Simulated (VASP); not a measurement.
K3RuF6: electric field gradients with r2SCAN

K3RuF6:

```
K Ru F
1.0
    -3.11834    3.11834    4.47806
     3.11834   -3.11834    4.47806
     3.11834    3.11834   -4.47806
K Ru F
3 1 6
Direct
  0.25000 0.75000 0.50000
  0.75000 0.25000 0.50000
  0.50000 0.50000 0.00000
  0.00000 0.00000 0.00000
  0.22747 0.22747 0.00000
  0.22375 0.77625 0.00000
  0.77253 0.77253 0.00000
  0.22375 0.22375 0.44750
  0.77625 0.77625 0.55250
  0.77625 0.22375 0.00000
```

The cell comes from a database or a generator and needn't be the stable form of this composition.

```
Program                : VASP 6.6.1
Task                   : electric field gradients
Functional             : r2SCAN
Potentials or basis    : VASP PAW PBE potentials, release 64 (K_sv, Ru_pv, F)
Cutoff                 : 520 eV
k mesh                 : 8 × 8 × 8
Occupations            : fermi-dirac, width 0.05 eV
Spin                   : collinear spin, ferromagnetic start
Starting moments       : [0.0, 0.0, 0.0, 1.0, 0.0, 0.0, 0.0, 0.0, 0.0, 0.0] μB
Further INCAR settings : ALGO = Normal; EDIFF = 1e-07
```

```yaml
Pressure: 0.1 GPa
Largest_force: 0.011 eV/Å
Band_gap_on_the_k_mesh: 0.72 eV, direct
Net_moment: 1.00 μB per cell
Site_moments: K -0.00; Ru +0.86; F -0.01, +0.03 μB
Valence_electrons_inside_the_program's_atomic_spheres: K 7.63, 7.72; Ru 12.28; F 6.11, 6.12
```

Forces on the atoms (eV/Å):
```
K    0.000  0.000  0.000
K    0.000  0.000  0.000
K    0.000  0.000  0.000
Ru   0.000  0.000  0.000
F    0.000  0.000 -0.006
F   -0.008  0.008  0.000
F    0.000  0.000  0.006
F    0.008  0.008  0.000
F   -0.008 -0.008  0.000
F    0.008 -0.008  0.000
```

Levels at points of the mesh, in eV from the valence-band top:
Spin up:
```csv
k point,band 38,band 39,band 40,band 41,band 42,band 43,band 44,band 45,band 46,band 47
"(0.00, 0.00, 0.00)",-4.23,-4.23,-1.56,-0.52,-0.52,2.54,2.59,2.96,6.02,6.03
"(0.50, 0.00, 0.00)",-4.37,-4.33,-1.47,-0.45,-0.43,2.69,2.74,4.88,5.00,6.81
"(0.50, 0.50, 0.00)",-4.53,-4.25,-1.40,-0.53,-0.38,2.43,2.59,5.07,5.93,6.16
"(0.50, 0.50, 0.50)",-4.51,-4.51,-1.58,-0.38,-0.38,2.41,2.62,5.08,5.77,6.05
```
Spin down:
```csv
k point,band 38,band 39,band 40,band 41,band 42,band 43,band 44,band 45
"(0.00, 0.00, 0.00)",-4.23,-4.23,-0.14,-0.14,0.73,2.69,2.94,3.25
"(0.50, 0.00, 0.00)",-4.36,-4.33,-0.07,-0.05,0.81,2.85,3.34,4.93
"(0.50, 0.50, 0.00)",-4.53,-4.24,-0.14,0.00,0.87,2.58,3.19,5.10
"(0.50, 0.50, 0.50)",-4.50,-4.46,0.00,0.00,0.72,2.72,3.05,5.08
```

Electric field gradients, principal values (V/Å²):
| atom | Vxx | Vyy | Vzz |
| --- | --- | --- | --- |
| 1 K | -1.570 | -1.571 | 3.141 |
| 2 K | -1.570 | -1.571 | 3.141 |
| 3 K | 1.903 | 1.904 | -3.807 |
| 4 Ru | 92.274 | 92.277 | -184.552 |
| 5 F | -49.722 | -49.725 | 99.447 |
| 6 F | -27.430 | -69.930 | 97.360 |
| 7 F | -49.722 | -49.725 | 99.447 |
| 8 F | -27.428 | -69.929 | 97.357 |
| 9 F | -27.428 | -69.929 | 97.357 |
| 10 F | -27.430 | -69.930 | 97.360 |

Wall time 94 min on 1 thread of Intel(R) Xeon(R) Platinum 8259CL CPU @ 2.50GHz (Skylake/Cascade Lake), with other jobs on the host, peak memory 0.95 GiB.

Caveat: the PAW data sets were made with another functional, which shifts forces and pressure a little. A k mesh can miss the band edges.
